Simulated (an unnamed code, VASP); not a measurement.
# Cross-check of ZrO2 between VASP and the unnamed code, part 2 of 2

Aim: how closely do two programs agree when they are given the same cell, functional and k mesh?

VASP 6.6.1 and the unnamed code.

So far: The starting structure; VASP: band structure, HSE06.

### 3. The unnamed code: band structure, HSE06

Level of this step: the unnamed code beside VASP: Kohn-Sham DFT, plane waves, HSE06 (unnamed code).

The unnamed code runs on its default PAW (the set named soft_2) files.

The same cell, functional, mesh and smearing now go to the unnamed code, which takes its cutoff from its data sets.

Input file input.yaml:

```yaml
crystal:
  lattice:
    - [3.5961, 0.0, 0.0]
    - [0.0, 3.5961, 0.0]
    - [0.0, 0.0, 5.177]
  atoms:
    - { symbol: Zr, position: [0.5, 0.5, 0.5] }
    - { symbol: Zr, position: [0.0, 0.0, 0.0] }
    - { symbol: O, position: [0.5, 0.0, 0.797] }
    - { symbol: O, position: [0.5, 0.0, 0.297] }
    - { symbol: O, position: [0.0, 0.5, 0.703] }
    - { symbol: O, position: [0.0, 0.5, 0.203] }
hamiltonian:
  xc: { exchange: pbe, correlation: pbe, exx: { coeff: 0.25, omega: 0.2 } }
  pseudopotentials: { kind: paw }
kpoints:
  mp_grid: { grid: [4, 4, 3] }
  band_path:
    path:
      - [0.0, 0.0, 0.0]
      - [0.0, 0.42857, 0.0]
      - [0.28571, 0.5, 0.0]
      - [0.28571, 0.28571, 0.0]
      - [0.21429, 0.21429, 0.0]
      - [0.0, 0.0, 0.07143]
      - [0.0, 0.0, 0.5]
      - [0.0, 0.42857, 0.5]
      - [0.35714, 0.5, 0.5]
      - [0.28571, 0.28571, 0.5]
      - [0.0, 0.5, 0.14286]
      - [0.5, 0.5, 0.0]
      - [0.5, 0.5, 0.5]
    npoints: 1
scf:
  occupations: { method: gaussian, width: 0.03 }
  n_extra_bands: 9
output:
  forces: true
  stress: true
  eigenvalues: true
```

On the command line:

```console
$ dft run input.yaml --threads 4 --pin off --max-ram 9216MiB --backend cpu --events-out ev --progress --plain --runs-dir out
```

Numbers of over 12 decimals in the logs are rounded to 6 here.

Output:

```text
Warning: output.stress: scf.convergence.dr2_threshold = 1e-7 eV (the SCF's general default) is looser than the 6e-10 eV advised for a printed stress (1e-10 eV for each atom of the cell: 6). What an SCF threshold leaves in a stress goes as its square root, and in the free energy as the threshold itself, and one threshold admits the most on a small cell: [figures from the program's tests cut] Set scf.convergence.dr2_threshold to 6e-10 eV or tighter. The threshold is an SCF's pass mark: one that does not reach it within its budget of iterations ends unconverged, or closes short of it on a stop that the run arms, and scf.convergence.dr2_threshold's page says what that costs each kind of run
Warning: output.stress: scf.exx.energy_threshold = 1e-6 eV is looser than the 6e-8 eV advised for a stress under a hybrid functional (1e-8 eV for each atom of the cell: 6). Every SCF of the exchange loop can meet its threshold on dr2 while the loop round them stops early: no threshold on dr2 bounds what that leaves in the stress. Set scf.exx.energy_threshold to 6e-8 eV or tighter. The threshold is the loop's pass mark: a loop that does not reach it within its budget of cycles ends unconverged, and scf.exx.energy_threshold's page has the law
scf.n_extra_bands = 9 over 24 filled bands (N_el = 48.0): the run solves 33 bands
Engine: dft, aarch64-unknown-linux-gnu
Pseudopotentials: kind: paw
Pseudopotential: Zr, paw, valence charge 12, recommended cutoff 420 eV (normal), Zr.paw
Pseudopotential: O, paw, valence charge 6, recommended cutoff 420 eV (normal), O.paw
Functional definition: unnamed
  parameter a_1 = 0.25
  parameter omega_1 = 0.2/angstrom
  exchange = pbe_x + (-a_1)*pbe_x_sr(omega_1) + a_1*exact_x_sr(omega_1)
  correlation = pbe_c
Crystal: 6 atoms, lattice volume = 66.949 Å³
Basis set: ecut = 420 eV, 1297 PW (Γ), exchange–correlation on 50×50×72 points (8 copies of the dense FFT grid, shifted against one another)
Bands: 33, of which v1, the nominal top of the filled ones, is band 24 counted from 1 (23 counted from 0)
Symmetry: 16 space group operations
Space group: P42/nmc (ITA 137), of the structure as read, at distance tolerance 4.1e-5 Å
k-points: 12 of 48
Non-local potential: Zr, projectors of the file, l = 0: 3, l = 1: 2, l = 2: 2, l = 3: 2
Non-local potential: O, projectors of the file, l = 0: 2, l = 1: 2, l = 2: 1
PAW form: soft (Blöchl's): semilocal exchange-correlation on the pseudo side does not see the compensation charge
PAW frozen core: Zr, regenerated for the run's functional, and the local potential with it (the file was generated under x = pbe(κ = 0.804, μ = 0.219515), c = pbe(β = 0.066725))
PAW frozen core: O, regenerated for the run's functional, and the local potential with it (the file was generated under x = pbe(κ = 0.804, μ = 0.219515), c = pbe(β = 0.066725))
PAW one-centre angular grid: Zr, 590 points (default); XC on 64 Gauss nodes
PAW one-centre angular grid: O, 110 points (default); XC on 96 Gauss nodes
Initial density: superposition of atomic densities (neutral atoms: chi_scale 0, normalization atom), corrected by the library's trained network
Initial wavefunctions: pseudopotential atomic-orbital guess
Functional: x = pbe(κ = 0.804, μ = 0.219515), c = pbe(β = 0.066725), warm-up for x = pbe(κ = 0.804, μ = 0.219515) + 0.25 (exact − pbe) at short range (hse, ω = 0.2 Å⁻¹), c = pbe(β = 0.066725)
SCF iter   1: F=—  HF=-10647.804009 eV  |F-HF|=—  |Δ(HF+E_count)|=         —  Δρ=3.54e-3  dr2=2.48e-3  ethr=1.77e-3  ⟨swp⟩=5.6  Hψ=1713  notcnv=0
preconditioner: auto → none  [insulator: Δε(μ)=4.043 eV  Ē_g=17.602 eV  σ=0.030 eV  W_gap=1.00  n_scr=20 (ndim 8)  ℏωp=30.1 eV  f_vac=0.019  D(μ)=0.00/eV (n_scr^D=0)]
SCF iter   2: F=-10647.804663 eV  HF=-10647.804709 eV  |F-HF|=4.67e-5  |Δ(HF+E_count)|=   7.00e-4  Δρ=1.60e-3  dr2=5.65e-4  ethr=5.17e-6  ⟨swp⟩=5.0  Hψ=1164  notcnv=0
SCF 1 stopped early in 2 iterations: F = -10647.804663 eV  dr2 = 5.65e-4
  greatest PAW one-centre occupation: 0.995 electrons in one spin orbital (limit 2), on the Zr atom at site 1 (counted from 0), in its partial waves of l = 0
Initial density: handed on by an earlier stage of this run
Initial wavefunctions: those handed on with the density
Functional: x = pbe(κ = 0.804, μ = 0.219515) + 0.25 (exact − pbe) at short range (hse, ω = 0.2 Å⁻¹), c = pbe(β = 0.066725)
Exchange kernel: α = 0.2500, screened, ω = 0.2000 Å⁻¹, Wigner–Seitz truncation, v(0) = 1100.8349 eV·Å³, q-mesh 4×4×3, nearest image of the exchange supercell L = 14.38 Å, pair-density grid 24×24×30, without the augmentation charges, whose exchange is taken in its separable form by FFT convolution over the k-point mesh (sized by the pseudopotential files, 25×25×36 at the most), smooth part of the exact exchange by density-matrix convolution
Frozen-core exchange: fock
SCF iter   1: F=—  HF=-10652.224800 eV  |F-HF|=—  |Δ(HF+E_count)|=         —  Δρ=1.44e-2  dr2=2.18e-1  ethr=1.18e-5  ⟨swp⟩=5.2  Hψ=1650  notcnv=0
preconditioner: auto → none  [insulator: Δε(μ)=6.027 eV  Ē_g=20.270 eV  σ=0.030 eV  W_gap=1.00  n_scr=20 (ndim 8)  ℏωp=30.1 eV  f_vac=0.019  D(μ)=0.00/eV (n_scr^D=0)]
SCF iter   2: F=—  HF=-10652.165438 eV  |F-HF|=—  |Δ(HF+E_count)|=   5.94e-2  Δρ=1.14e-2  dr2=6.50e-2  ethr=1.18e-5  ⟨swp⟩=5.0  Hψ=1505  notcnv=0
SCF iter   3: F=—  HF=-10652.151820 eV  |F-HF|=—  |Δ(HF+E_count)|=   1.36e-2  Δρ=2.86e-3  dr2=6.64e-3  ethr=1.18e-5  ⟨swp⟩=4.0  Hψ=1213  notcnv=0
SCF iter   4: F=—  HF=-10652.176479 eV  |F-HF|=—  |Δ(HF+E_count)|=   2.47e-2  Δρ=1.93e-3  dr2=3.08e-3  ethr=6.59e-6  ⟨swp⟩=4.0  Hψ=1069  notcnv=0
iter 5 solved again at ethr=1.48e-7 eV; its pass at ethr=6.11e-6 eV (dr2=7.13e-5 eV) is discarded
SCF iter   5: F=—  HF=-10652.175531 eV  |F-HF|=—  |Δ(HF+E_count)|=   9.48e-4  Δρ=4.33e-4  dr2=9.33e-5  ethr=1.48e-7  ⟨swp⟩=3.0  Hψ=1575  notcnv=0
SCF iter   6: F=—  HF=-10652.175773 eV  |F-HF|=—  |Δ(HF+E_count)|=   2.42e-4  Δρ=1.43e-4  dr2=1.26e-5  ethr=1.45e-7  ⟨swp⟩=4.0  Hψ=982  notcnv=0
SCF iter   7: F=-10652.175770 eV  HF=-10652.175770 eV  |F-HF|=1.82e-7  |Δ(HF+E_count)|=   2.80e-6  Δρ=1.49e-5  dr2=1.02e-6  ethr=2.43e-8  ⟨swp⟩=3.0  Hψ=776  notcnv=0
SCF 2 stopped early in 7 iterations: F = -10652.175770 eV  dr2 = 1.02e-6
  Residual-converged pass: ⟨swp⟩=4.0  Hψ=1080  notcnv=0  max |occ|·‖R‖ = 6.6e-6 eV (tolerance 6.7e-6 eV)  dr2=1.01e-6  dr2_onsite=2.17e-8  max |Δocc| = 0.0e0
  greatest PAW one-centre occupation: 0.993 electrons in one spin orbital (limit 2), on the Zr atom at site 1 (counted from 0), in its partial waves of l = 0
hybrid outer 1: dexx = +2.852e-2 eV, tail = 3.12e-5 eV
Exchange kernel: α = 0.2500, screened, ω = 0.2000 Å⁻¹, Wigner–Seitz truncation, v(0) = 1100.8349 eV·Å³, q-mesh 4×4×3, nearest image of the exchange supercell L = 14.38 Å, pair-density grid 24×24×30, without the augmentation charges, whose exchange is taken in its separable form by FFT convolution over the k-point mesh (sized by the pseudopotential files, 25×25×36 at the most), smooth part of the exact exchange by density-matrix convolution
Frozen-core exchange: fock
SCF iter   1: F=—  HF=-10652.175591 eV  |F-HF|=—  |Δ(HF+E_count)|=         —  Δρ=4.69e-5  dr2=6.49e-7  ethr=3.25e-7  ⟨swp⟩=4.6  Hψ=962  notcnv=0
preconditioner: auto → none  [insulator: Δε(μ)=5.714 eV  Ē_g=20.134 eV  σ=0.030 eV  W_gap=1.00  n_scr=20 (ndim 8)  ℏωp=30.1 eV  f_vac=0.021  D(μ)=0.00/eV (n_scr^D=0)]
SCF iter   2: F=—  HF=-10652.175591 eV  |F-HF|=—  |Δ(HF+E_count)|=   5.31e-7  Δρ=1.94e-5  dr2=9.11e-8  ethr=1.21e-9  ⟨swp⟩=4.1  Hψ=1087  notcnv=0
SCF iter   3: F=—  HF=-10652.175591 eV  |F-HF|=—  |Δ(HF+E_count)|=   4.06e-7  Δρ=6.59e-6  dr2=1.26e-8  ethr=1.38e-10  ⟨swp⟩=4.1  Hψ=1112  notcnv=0
SCF iter   4: F=-10652.175591 eV  HF=-10652.175591 eV  |F-HF|=1.63e-9  |Δ(HF+E_count)|=   4.71e-9  Δρ=2.76e-6  dr2=2.30e-9  ethr=2.53e-11  ⟨swp⟩=3.0  Hψ=875  notcnv=0
SCF 3 converged in 4 iterations: F = -10652.175591 eV  dr2 = 2.30e-9
  Residual-converged pass: ⟨swp⟩=3.0  Hψ=919  notcnv=0  max |occ|·‖R‖ = 7.5e-7 eV (tolerance 7.7e-7 eV)  dr2=2.22e-9  dr2_onsite=5.26e-10  max |Δocc| = 0.0e0
hybrid outer 2: dexx = +4.642e-7 eV, tail = 1.35e-8 eV, Δε = 1.17e-3 eV (about 2.54e-5 eV left of the loop's levels), ΔF = 2.55e-3 eV/Å (tail 2.97e-4)
NSCF: frozen V_eff on 13 k-points
hybrid SCF converged: 2 outer / 11 inner (+2 warm-up), last move |dexx| = 4.64e-7 eV, tail = 1.35e-8 eV
Stability not checked: this state was not tested for a lower state beside it, because the functional holds exact exchange (a hybrid, or Hartree-Fock), whose exchange loop this test does not read (fock_operator; see scf.lower_state_search)
Free energy (F): -10652.175592 eV
Frozen-core exchange: fock
Harris-Foulkes:  -10652.175592 eV  (|F-HF|=1.63e-9)
Internal energy: -10652.175592 eV  (E = F + TS)
E sigma→0 (E₀):  -10652.175592 eV
Fermi energy:    13.089999 eV
--- Per-component energies (eV) ---
  E_band       = -232.036023
  E_kinetic    = 1378.792480
  E_local      = -2319.236336  (includes V_loc(G=0)·N_el)
  E_nonlocal   = 335.390202
  E_hartree    = 766.623431
  E_xc         = -499.760727
  E_vxc        = -608.515894  (∫ρ·V_xc dr)
  E_exx        = -142.606450  (= α·E_x^exact, valence–valence)
  E_paw        = -6523.622756  (= ΣΔE_a)
  E_vpaw       = -266.511706  (= ΣTr[D̂ρ^β])
  E_aug_tail   = 0.009978  (compensation charges beyond the density's cutoff)
  E_ewald      = -3646.870405
  E_core_change = -0.895013  (= ΣΔE_core)
  E_smearing   = -0.000000  (= −TS)
  E_closure    = 0.000004  (closes the sum)
  Σ components = -10652.175592   (vs F -10652.175592, Δ=0.00e0)
--- Forces (eV/Å), atoms counted from 1 ---
  atom   1  Zr     0.00000000     0.00000000    -0.00000000
  atom   2  Zr     0.00000000     0.00000000     0.00000000
  atom   3  O      0.00000000     0.00000000     0.08942084
  atom   4  O      0.00000000     0.00000000     0.08942084
  atom   5  O      0.00000000     0.00000000    -0.08942084
  atom   6  O      0.00000000     0.00000000    -0.08942084
  max |Σ_I F_I| component: 1.39e-17 eV/Å
--- Stress (GPa, compression-positive) ---
       -1.711693       0.000000       0.000000
        0.000000      -1.711693       0.000000
        0.000000       0.000000      -0.514945
  P = ⅓ Tr σ = -1.3128 GPa (-13.128 kbar)
--- Band table (eV; the first three rows and the last of 12) ---
  k-point 0: bands = [... 20 lower, 9.7330, 10.1191, 10.1514, 10.1514, 15.9470, 16.4512, 17.0989, 17.3507, ... 5 higher]
  k-point 1: bands = [... 20 lower, 9.5351, 9.5351, 10.2229, 10.2229, 16.2505, 16.8638, 16.9439, 17.2192, ... 5 higher]
  k-point 2: bands = [... 20 lower, 9.2006, 9.5134, 10.0428, 10.2168, 16.6337, 16.7601, 16.7843, 17.3874, ... 5 higher]
  k-point 11: bands = [... 20 lower, 8.8351, 8.8351, 10.1964, 10.1964, 17.1914, 17.1914, 17.5355, 17.5355, ... 5 higher]
```

Elapsed: 37 s, on 4 threads of Arm Neoverse V2, shared host; peak memory 0.99 GiB; 2.2 min of CPU time.

In the SCF lines HF is the Harris–Foulkes energy and dr2 the Hartree energy of the density residual, in eV; the loop may stop once dr2 is under the threshold and the program's other checks hold. Hψ counts applications of the Hamiltonian.

### 4. Differences

Known differences besides the PAW data sets themselves: exact exchange at q = 0 is treated differently, which shows on coarse meshes; VASP keeps PBE cores, the unnamed code makes them for the functional; the cutoff is 420 eV in the unnamed code and 460 eV in VASP; VASP takes a coarser grid for exact exchange (PRECFOCK = Fast). Total energies have different zeros and are not compared.

Compared:

| quantity | unnamed code | VASP | difference |
| --- | --- | --- | --- |
| gap over the path points (eV) | 5.700 | 5.691 | +0.008 |

Forces (eV/Å; atoms numbered as in POSCAR):

| atom | unnamed code x, y, z | VASP x, y, z |
| --- | --- | --- |
| Zr1 | 0.000, 0.000, 0.000 | 0.000, 0.000, 0.000 |
| Zr2 | 0.000, 0.000, 0.000 | 0.000, 0.000, 0.000 |
| O3 | 0.000, 0.000, 0.089 | 0.000, 0.000, 0.069 |
| O4 | 0.000, 0.000, 0.089 | 0.000, 0.000, 0.069 |
| O5 | 0.000, 0.000, -0.089 | 0.000, 0.000, -0.069 |
| O6 | 0.000, 0.000, -0.089 | 0.000, 0.000, -0.069 |

Levels at points of the path, from each program's valence-band top (eV; 4 filled, then empty):

| k (reciprocal lattice) | unnamed code | VASP |
| --- | --- | --- |
| 0.000 0.000 0.000 | -0.51 -0.13 -0.10 -0.10 5.70 6.20 6.85 | -0.52 -0.13 -0.10 -0.10 5.69 6.20 6.84 |
| 0.000 0.429 0.000 | -1.95 -1.17 -0.19 -0.06 6.15 6.18 7.07 | -1.95 -1.17 -0.18 -0.06 6.14 6.18 7.06 |
| 0.286 0.500 0.000 | -0.64 -0.64 -0.39 -0.39 6.70 6.70 6.94 | -0.64 -0.64 -0.39 -0.39 6.69 6.69 6.94 |
| 0.286 0.286 0.000 | -0.98 -0.29 -0.21 -0.06 6.61 6.79 6.95 | -0.98 -0.29 -0.21 -0.06 6.60 6.78 6.94 |
| 0.214 0.214 0.000 | -0.98 -0.25 -0.15 0.00 6.51 6.73 6.77 | -0.98 -0.25 -0.15 0.00 6.51 6.73 6.76 |
| 0.000 0.000 0.071 | -0.61 -0.21 -0.09 -0.09 5.71 6.23 6.86 | -0.61 -0.21 -0.09 -0.09 5.71 6.22 6.85 |
| 0.000 0.000 0.500 | -0.56 -0.56 0.00 0.00 6.33 6.33 6.90 | -0.56 -0.56 0.00 0.00 6.33 6.33 6.89 |
| 0.000 0.429 0.500 | -1.34 -1.34 -1.25 -0.79 6.23 6.43 6.43 | -1.34 -1.34 -1.25 -0.79 6.22 6.42 6.43 |
| 0.357 0.500 0.500 | -1.11 -1.11 -0.29 -0.29 6.87 6.87 7.10 | -1.11 -1.11 -0.29 -0.29 6.86 6.86 7.10 |
| 0.286 0.286 0.500 | -1.12 -1.12 -0.53 -0.53 6.47 6.47 7.14 | -1.12 -1.12 -0.53 -0.53 6.46 6.46 7.13 |

The forces differ by 9.4 meV/Å r.m.s., which is 28.9 % of the r.m.s. force of 0.03 eV/Å (both taken over all components). Among the levels compared (up to four filled and three empty ones at each point), filled levels agree within 4 meV and empty ones within 8 meV.

### 5. What came out

| Item | Value |
| --- | --- |
| difference in gap over the path points (band structure, HSE06) | 0.0085 eV |
| r.m.s. force difference (band structure, HSE06) | 9.4 meV/Å |

In words: The r.m.s. force difference is 9.4 meV/Å (band structure, HSE06), within the 12 meV/Å picked in this series as the mark of a large difference. How closely two codes agree says nothing of how well the functional describes the real material.

[Lines on the potential files, build, host, timing and source positions are cut from VASP's logs without a mark.]

[Logs are printed without paths, hosts, clocks, repeated set-up lines and the standing remarks that a program may print on its own settings, such as how far it seeks lower states.]

[Hosts, paths, dates, database ids (printed as entryN), source tags and the programs' standing remarks are cut or masked in the printed files.]
